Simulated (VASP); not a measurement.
NaGeO3:

```
Ge Na O
1.0
     3.76476    0.00000    0.00000
     0.00000    3.76476    0.00000
     0.00000    0.00000    3.76476
Ge Na O
1 1 3
Direct
  0.50000 0.50000 0.50000
  0.00000 0.00000 0.00000
  0.00000 0.50000 0.50000
  0.50000 0.00000 0.50000
  0.50000 0.50000 0.00000
```

The cell comes from a database or a generator and needn't be the stable form of this composition.

```yaml
Program: VASP 6.6.1
Task: relaxation of cell and atoms
Functional: MS2
Potentials_or_basis: VASP PAW PBE potentials, release 64 (Ge_d, Na_pv, O)
Cutoff: 600 eV
k_mesh: 7 × 7 × 7
Occupations: gaussian, width 0.05 eV
Spin: no spin polarisation
```

At the start: pressure -8.1 GPa; volume 10.67 Å³/atom.

How do energy, volume and symmetry change on relaxing?

Over 4 steps the energy falls by 12.4 meV/atom and the volume is 10.12 Å³/atom (-5.2 %); space group Pm-3m (No. 221, to 0.05 Å).

The path:
| step | energy change (eV) | largest force (eV/Å) | pressure (GPa) | volume (Å³) |
| --- | --- | --- | --- | --- |
| 1 | 0.0000 | 0.0000 | -8.09 | 53.36 |
| 2 | -0.0391 | 0.0000 | 5.01 | 49.31 |
| 3 | -0.0619 | 0.0000 | -0.94 | 50.86 |
| 4 | -0.0619 | 0.0000 | -0.11 | 50.60 |

Final structure:
```xyz
5
Lattice="3.6988 0.0000 0.0000 0.0000 3.6988 0.0000 0.0000 0.0000 3.6988" Properties=species:S:1:pos:R:3 pbc="T T T"
Ge    1.8494    1.8494    1.8494
Na    0.0000    0.0000    0.0000
O     0.0000    1.8494    1.8494
O     1.8494    0.0000    1.8494
O     1.8494    1.8494    0.0000
```

Caveat: the PAW data sets were made with another functional, which shifts forces and pressure a little; an odd number of electrons without spin polarisation forces a metal; a magnetic or distorted state may lie lower.

Run time: the MS2 cell relaxation behind this (5 atoms in its input) took 3.2 min on one MPI rank of Intel Xeon 6975P-C (Granite Rapids). Launch command: `mpirun -np 1 vasp_std > vasp.out`. The host was shared with other jobs.
